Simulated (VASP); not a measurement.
# ScZn in VASP: further runs

Runs on ScZn. Level: PBEsol. Tasks: single point.

All numbers are computed with VASP 6.6.1; they aren't measurements. Logs are shortened: lines on timing, memory, paths and dates and some standing lists are left out, and cuts for length are marked.

### Step 1. The cell of the first run

The cell holds a wire or tube with vacuum around it, 8 atoms: a = 14.000 Å, b = 15.900 Å, c = 2.963 Å, α = 90.00°, β = 90.00°, γ = 90.00°.

### Step 2. Single point, PBEsol

Contents of INCAR:

```
SYSTEM = ScZn
ALGO = Normal ; EDIFF = 1E-6
ENCUT = 520 ; GGA = PS
ISIF = 2 ; ISMEAR = 0
LASPH = .TRUE. ; LCHARG = .FALSE.
LREAL = .FALSE. ; LWAVE = .FALSE.
NBANDS = 56 ; NELM = 100
PREC = Accurate ; SIGMA = 0.05
```

Contents of KPOINTS:

```
k-points
0
G
  1 1 10
  0 0 0
```

Contents of POSCAR:

```
ScZn
1.0
   14.0000000000      0.0000000000      0.0000000000
    0.0000000000     15.9000000000      0.0000000000
    0.0000000000      0.0000000000      2.9628122048
Sc Zn
4 4
Direct
    0.4317757064      0.3034829286      0.0000000000
    0.4486514769      0.5000000000      0.0000000000
    0.4317757064      0.6965170714      0.0000000000
    0.6773581545      0.5000000000      0.0000000000
    0.3146890257      0.4113153480      0.5000000000
    0.3146890257      0.5886846520      0.5000000000
    0.5726165026      0.3843754383      0.5000000000
    0.5726165026      0.6156245617      0.5000000000
```

Potentials or basis: VASP PAW PBE potentials, release 64 (Sc_sv, Zn).

Launch:

```bash
> cat potpaw_PBE.64/Sc_sv/POTCAR potpaw_PBE.64/Zn/POTCAR > POTCAR
> mpirun -np 1 vasp_std > vasp.out
```

OUTCAR:

```text
SYSTEM = ScZn
   EDIFF = 1E-6
   ENCUT = 520
   GGA = PS
   ISIF = 2
   ISMEAR = 0
   LASPH = .TRUE.
   LREAL = .FALSE.
   NELM = 100
   PREC = Accurate

 ion  position               nearest neighbor table
   1  0.432  0.303  0.000-   7 2.78   7 2.78   5 2.80   5 2.80   2 3.13
   2  0.449  0.500  0.000-   5 2.77   6 2.77   5 2.77   6 2.77   7 2.93   8 2.93   7 2.93   8 2.93
                             1 3.13   3 3.13   4 3.20
   3  0.432  0.697  0.000-   8 2.78   8 2.78   6 2.80   6 2.80   2 3.13
   4  0.677  0.500  0.000-   7 2.78   8 2.78   7 2.78   8 2.78   2 3.20
   5  0.315  0.411  0.500-   2 2.77   2 2.77   1 2.80   1 2.80   6 2.82
   6  0.315  0.589  0.500-   2 2.77   2 2.77   3 2.80   3 2.80   5 2.82
   7  0.573  0.384  0.500-   4 2.78   4 2.78   1 2.78   1 2.78   2 2.93   2 2.93
   8  0.573  0.616  0.500-   4 2.78   4 2.78   3 2.78   3 2.78   2 2.93   2 2.93

  LATTYP: Found a simple orthorhombic cell.
 ALAT       =     2.9628122048
 B/A-ratio  =     4.7252404244
 C/A-ratio  =     5.3665230534

  Lattice vectors:

 A1 = (   0.0000000000,   0.0000000000,   2.9628122048)
 A2 = (  14.0000000000,   0.0000000000,   0.0000000000)
 A3 = (   0.0000000000,  15.9000000000,   0.0000000000)

Analysis of symmetry for initial positions (statically):
=====================================================================
 Subroutine PRICEL returns:
 Original cell was already a primitive cell.

 Routine SETGRP: Setting up the symmetry group for a
 simple orthorhombic supercell.

 Subroutine GETGRP returns: Found  4 space group operations
 (whereof  4 operations were pure point group operations)
 out of a pool of  8 trial point group operations.

The static configuration has the point symmetry C_2v.

Analysis of symmetry for dynamics (positions and initial velocities):
=====================================================================
 Subroutine PRICEL returns:
 Original cell was already a primitive cell.

 Routine SETGRP: Setting up the symmetry group for a
 simple orthorhombic supercell.

 Subroutine GETGRP returns: Found  4 space group operations
 (whereof  4 operations were pure point group operations)
 out of a pool of  8 trial point group operations.

The dynamic configuration has the point symmetry C_2v.

 Subroutine INISYM returns: Found  4 space group operations
 (whereof  4 operations are pure point group operations),
 and found     1 'primitive' translations

----------------------------------------------------------------------------------------

                                     Primitive cell

  volume of cell :     659.5220

  direct lattice vectors                    reciprocal lattice vectors
    14.000000000  0.000000000  0.000000000     0.071428571  0.000000000  0.000000000
     0.000000000 15.900000000  0.000000000     0.000000000  0.062893082  0.000000000
     0.000000000  0.000000000  2.962812205     0.000000000  0.000000000  0.337517173

  length of vectors
    14.000000000 15.900000000  2.962812205     0.071428571  0.062893082  0.337517173

  position of ions in fractional coordinates (direct lattice)
     0.431775706  0.303482929  0.000000000
     0.448651477  0.500000000  0.000000000
     0.431775706  0.696517071  0.000000000
     0.677358154  0.500000000  0.000000000
     0.314689026  0.411315348  0.500000000
     0.314689026  0.588684652  0.500000000
     0.572616503  0.384375438  0.500000000
     0.572616503  0.615624562  0.500000000

  ion indices of the primitive-cell ions
   primitive index   ion index
                 1           1
                 2           2
                 3           3
                 4           4
                 5           5
                 6           6
                 7           7
                 8           8

----------------------------------------------------------------------------------------

 KPOINTS: k-points

Automatic generation of k-mesh.
 Grid dimensions read from file:
 generate k-points for:    1    1   10

 Generating k-lattice:

  Cartesian coordinates                     Fractional coordinates (reciprocal lattice)
     0.071428571  0.000000000  0.000000000     1.000000000  0.000000000  0.000000000
     0.000000000  0.062893082  0.000000000     0.000000000  1.000000000  0.000000000
     0.000000000  0.000000000  0.033751717     0.000000000  0.000000000  0.100000000

  Length of vectors
     0.071428571  0.062893082  0.033751717

  Shift w.r.t. Gamma in fractional coordinates (k-lattice)
     0.000000000  0.000000000  0.000000000

 Subroutine IBZKPT returns following result:
 ===========================================

 Found      6 irreducible k-points:

 Following reciprocal coordinates:
            Coordinates               Weight
  0.000000  0.000000  0.000000      1.000000
  0.000000  0.000000  0.100000      2.000000
  0.000000  0.000000  0.200000      2.000000
  0.000000  0.000000  0.300000      2.000000
  0.000000  0.000000  0.400000      2.000000
  0.000000  0.000000  0.500000      1.000000
   k-points           NKPTS =      6   k-points in BZ     NKDIM =      6   number of bands    NBANDS=     56
   number of dos      NEDOS =    301   number of ions     NIONS =      8
   total plane-waves  NPLWV = 311040
   dimension x,y,z NGX =   108 NGY =  120 NGZ =   24
   dimension x,y,z NGXF=   216 NGYF=  240 NGZF=   48
   ions per type =               4   4
   NGX,Y,Z   is equivalent  to a cutoff of  12.82, 12.55, 13.47 a.u.
   NGXF,Y,Z  is equivalent  to a cutoff of  25.65, 25.09, 26.93 a.u.
 SYSTEM =  ScZn
   PREC   = accura    normal or accurate (medium, high low for compatibility)
   ISTART =      0    job   : 0-new  1-cont  2-samecut
   ICHARG =      2    charge: 1-file 2-atom 10-const
   ISPIN  =      1    spin polarized calculation?
   LNONCOLLINEAR =      F non collinear calculations
   LSORBIT =      F    spin-orbit coupling
   LASPH  =      T    aspherical Exc in radial PAW
   ENCUT  =  520.0 eV  38.22 Ry    6.18 a.u.  26.03 29.56  5.51*2*pi/ulx,y,z
   NELM   =    100;   NELMIN=  2; NELMDL= -5     # of ELM steps
   EDIFF  = 0.1E-05   stopping-criterion for ELM
   LREAL  =      F    real-space projection
   EDIFFG = 0.1E-04   stopping-criterion for IOM
   NSW    =      0    number of steps for IOM
   IBRION =     -1    ionic relax: 0-MD 1-quasi-New 2-CG
   NFREE  =      0    steps in history (QN), initial steepest desc. (CG)
   ISIF   =      2    stress and relaxation
   ISYM   =      2    0-nonsym 1-usesym 2-fastsym
   POTIM  = 0.5000    time-step for ionic-motion
   TEBEG  =    0.0;   TEEND  =   0.0 temperature during run
   PSTRESS=    0.0 pullay stress
   NELECT =      92.0000    total number of electrons
   NUPDOWN=      -1.0000    fix difference up-down
   EMIN   =  10.00;   EMAX   =-10.00  energy-range for DOS
   EFERMI =   0.00;   METHOD = LEGACY
   ISMEAR =     0;   SIGMA  =   0.05  broadening in eV -4-tet -1-fermi 0-gaus
   EFERMI_NEDOS =   21; number of points for ismear=-14 and -15
   IALGO  =     38    algorithm
   IMIX   =      4    mixing-type and parameters
     AMIX     =   0.40;   BMIX     =  1.00
     AMIX_MAG =   1.60;   BMIX_MAG =  1.00
  volume/ion in A,a.u.               =      82.44       556.33
  Fermi-wavevector in a.u.,A,eV,Ry     =   0.849039  1.604451  9.807996  0.720867
  Thomas-Fermi vector in A             =   1.964797
   LORBIT       =      0    0 simple, 1 ext, 2 COOP (PROOUT), +10 PAW based schemes
   GGA     = PS    functional components
   LHFCALC =     F    Hartree Fock is set to
   AEXX    =    0.0000 exact exchange contribution
   IVDW    =     0    specifies the selected vdW correction
   LEPSILON=     F    determine dielectric tensor
   LRPA    =     F    only Hartree local field effects (RPA)
 non-spin polarized calculation
 Gauss-broadening in eV      SIGMA  =   0.05
  energy-cutoff  :      520.00
  volume of cell :      659.52
 maximum number of plane-waves:     17841
 NGX is ok and might be reduce to   108
   NGX = 53   NGY = 59   NGZ = 11

 number of electron      92.0000009 magnetization

 Free energy of the ion-electron system (eV)
  ---------------------------------------------------
  ext. energy  EPLUGINS =         0.00000000
  ---------------------------------------------------
  free energy    TOTEN  =       -27.74848536 eV

  energy without entropy =      -27.73217277  energy(sigma->0) =      -27.74032906

 E-fermi :  -1.8777     XC(G=0):  -3.6587

 val. band max:       -1.9009986369   @ k =   0.0000   0.0000   0.2000
 cond. band min:      -1.8665605955   @ k =   0.0000   0.0000   0.1000
 fundamental gap:      0.0344380414
 Fermi energy:        -1.8777229101

 k-point     1 :       0.0000    0.0000    0.0000
  band No.  band energies     occupation
      1     -51.5093      2.00000
      2     -51.5090      2.00000
      3     -51.4514      2.00000
      4     -51.0301      2.00000
      5     -30.4290      2.00000
      6     -30.4080      2.00000
[... 48 lines left out ...]
     55      -0.8545      0.00000
     56      -0.6862      0.00000

 k-point     2 :       0.0000    0.0000    0.1000
  band No.  band energies     occupation
      1     -51.5033      2.00000
      2     -51.5030      2.00000
      3     -51.4455      2.00000
      4     -51.0240      2.00000
      5     -30.4229      2.00000
      6     -30.4022      2.00000
[... 48 lines left out ...]
     55      -0.8162      0.00000
     56      -0.6993      0.00000

 k-point     3 :       0.0000    0.0000    0.2000
  band No.  band energies     occupation
      1     -51.4877      2.00000
      2     -51.4874      2.00000
      3     -51.4298      2.00000
      4     -51.0078      2.00000
      5     -30.4069      2.00000
      6     -30.3870      2.00000
[... 48 lines left out ...]
     55      -0.6508      0.00000
     56      -0.6185      0.00000

 k-point     4 :       0.0000    0.0000    0.3000
  band No.  band energies     occupation
      1     -51.4682      2.00000
      2     -51.4680      2.00000
      3     -51.4104      2.00000
      4     -50.9878      2.00000
      5     -30.3871      2.00000
      6     -30.3682      2.00000
[... 48 lines left out ...]
     55      -0.2840      0.00000
     56       0.0177      0.00000

 k-point     5 :       0.0000    0.0000    0.4000
  band No.  band energies     occupation
      1     -51.4524      2.00000
      2     -51.4522      2.00000
      3     -51.3946      2.00000
      4     -50.9715      2.00000
      5     -30.3710      2.00000
      6     -30.3529      2.00000
[... 48 lines left out ...]
     55      -0.0979      0.00000
     56       0.1818      0.00000

 k-point     6 :       0.0000    0.0000    0.5000
  band No.  band energies     occupation
      1     -51.4464      2.00000
      2     -51.4461      2.00000
      3     -51.3886      2.00000
      4     -50.9653      2.00000
      5     -30.3754      2.00000
      6     -30.3745      2.00000
[... 48 lines left out ...]
     55       0.1052      0.00000
     56       0.1444      0.00000

------------------------ aborting loop because EDIFF is reached ----------------------------------------

  FORCE on cell =-STRESS in cart. coord.  units (eV):
  Direction    XX          YY          ZZ          XY          YZ          ZX
  --------------------------------------------------------------------------------------
  -------------------------------------------------------------------------------------
  Total        0.0879628      0.2869633      0.0907567      0.0000000      0.0000000      0.0000000
  in kB        0.2136881      0.6971202      0.2204753      0.0000000      0.0000000      0.0000000
  external PRESSURE =       0.3770945 kB  Pullay stress =       0.0000000 kB

 VOLUME and BASIS-vectors are now :
 -----------------------------------------------------------------------------
  energy-cutoff  :      520.00
  volume of cell :      659.52
      direct lattice vectors                 reciprocal lattice vectors
    14.000000000  0.000000000  0.000000000     0.071428571  0.000000000  0.000000000
     0.000000000 15.900000000  0.000000000     0.000000000  0.062893082  0.000000000
     0.000000000  0.000000000  2.962812205     0.000000000  0.000000000  0.337517173

 POSITION                                       TOTAL-FORCE (eV/Angst)
 -----------------------------------------------------------------------------------
      6.04486      4.82538      0.00000        -0.003290     -0.021562      0.000000
      6.28112      7.95000      0.00000         0.007722      0.000000      0.000000
      6.04486     11.07462      0.00000        -0.003290      0.021562      0.000000
      9.48301      7.95000      0.00000         0.015995      0.000000      0.000000
      4.40565      6.53991      1.48141        -0.016547     -0.017587      0.000000
      4.40565      9.36009      1.48141        -0.016547      0.017587      0.000000
      8.01663      6.11157      1.48141         0.007979     -0.027787      0.000000
      8.01663      9.78843      1.48141         0.007979      0.027787      0.000000
 -----------------------------------------------------------------------------------
    total drift:                               -0.000878      0.000000     -0.000012

  FREE ENERGIE OF THE ION-ELECTRON SYSTEM (eV)
  ---------------------------------------------------
  free  energy   TOTEN  =       -27.7484853580 eV

  energy  without entropy=      -27.7321727691  energy(sigma->0) =      -27.74032906
```

Run time: 6.4 min. Hardware: 1 thread of AMD EPYC 9R45 (Zen 5), shared host; peak memory 0.71 GiB.

Results:

| Item | Value |
| --- | --- |
| Free energy | -27.7485 eV |
| Largest force | 0.029 eV/Å |
| Band gap on the k mesh | zero (bands 46 and 47 overlap by 0.19 eV) |

Forces on the atoms (eV/Å):
```
Sc  -0.003 -0.022  0.000
Sc   0.008  0.000  0.000
Sc  -0.003  0.022  0.000
Sc   0.016  0.000  0.000
Zn  -0.017 -0.018  0.000
Zn  -0.017  0.018  0.000
Zn   0.008 -0.028  0.000
Zn   0.008  0.028  0.000
```

Caveat: the PAW data sets were made with another functional, which shifts forces and pressure a little.

### Step 3. Single point, PBEsol

This run uses another cell than the first one.

Contents of INCAR:

```
PREC = Accurate
ENCUT = 520
EDIFF = 1E-6
ISMEAR = 0
SIGMA = 0.05
LREAL = F
LASPH = T
NELM = 100
ALGO = Normal
ISIF = 2
LWAVE = F
LCHARG = F
GGA = PS
NBANDS = 56
```

Contents of KPOINTS:

```
regular mesh
0
Gamma
  1 1 10
```

Contents of POSCAR:

```
ScZn
1.0
   14.0000000000      0.0000000000      0.0000000000
    0.0000000000     15.9000000000      0.0000000000
    0.0000000000      0.0000000000      3.3015905876
Sc Zn
4 4
Direct
    0.4410430252      0.2923527932      0.0000000000
    0.4410430252      0.5000000000      0.0000000000
    0.4410430252      0.7076472068      0.0000000000
    0.6768709243      0.5000000000      0.0000000000
    0.3231290757      0.3961763966      0.5000000000
    0.3231290757      0.6038236034      0.5000000000
    0.5589569748      0.3961763966      0.5000000000
    0.5589569748      0.6038236034      0.5000000000
```

Potentials or basis: VASP PAW PBE potentials, release 64 (Sc_sv, Zn).

Launch:

```bash
> cat potpaw_PBE.64/Sc_sv/POTCAR potpaw_PBE.64/Zn/POTCAR > POTCAR
> mpirun -np 1 vasp_std > vasp.out
```

Run time: 8.1 min. Hardware: 1 thread of AMD EPYC 9R45 (Zen 5), shared host; peak memory 0.78 GiB.

The run converged. Its results:

```yaml
Free_energy: -27.2221 eV
Largest_force: 0.625 eV/Å
Band_gap_on_the_k_mesh: zero (bands 46 and 47 overlap by 0.12 eV)
```

Forces in eV/Å, atoms in the order of the input:
```
Sc  -0.116  0.614  0.000
Sc  -0.246  0.000  0.000
Sc  -0.116 -0.614  0.000
Sc  -0.542  0.000  0.000
Zn   0.369 -0.036  0.000
Zn   0.369  0.036  0.000
Zn   0.141  0.038  0.000
Zn   0.141 -0.038  0.000
```

Levels at points of the mesh, in eV from the Fermi level:
```
           k point  band 43  band 44  band 45  band 46  band 47  band 48  band 49  band 50
(0.00, 0.00, 0.00)    -1.00    -0.45    -0.23    -0.08     0.02     0.47     0.49     0.53
(0.00, 0.00, 0.50)    -0.77    -0.66    -0.54    -0.25     0.04     0.43     0.50     0.64
```

Caveat: the PAW data sets were made with another functional, which shifts forces and pressure a little.

The gap in the log of VASP goes by the Fermi energy; the results here count the filled bands.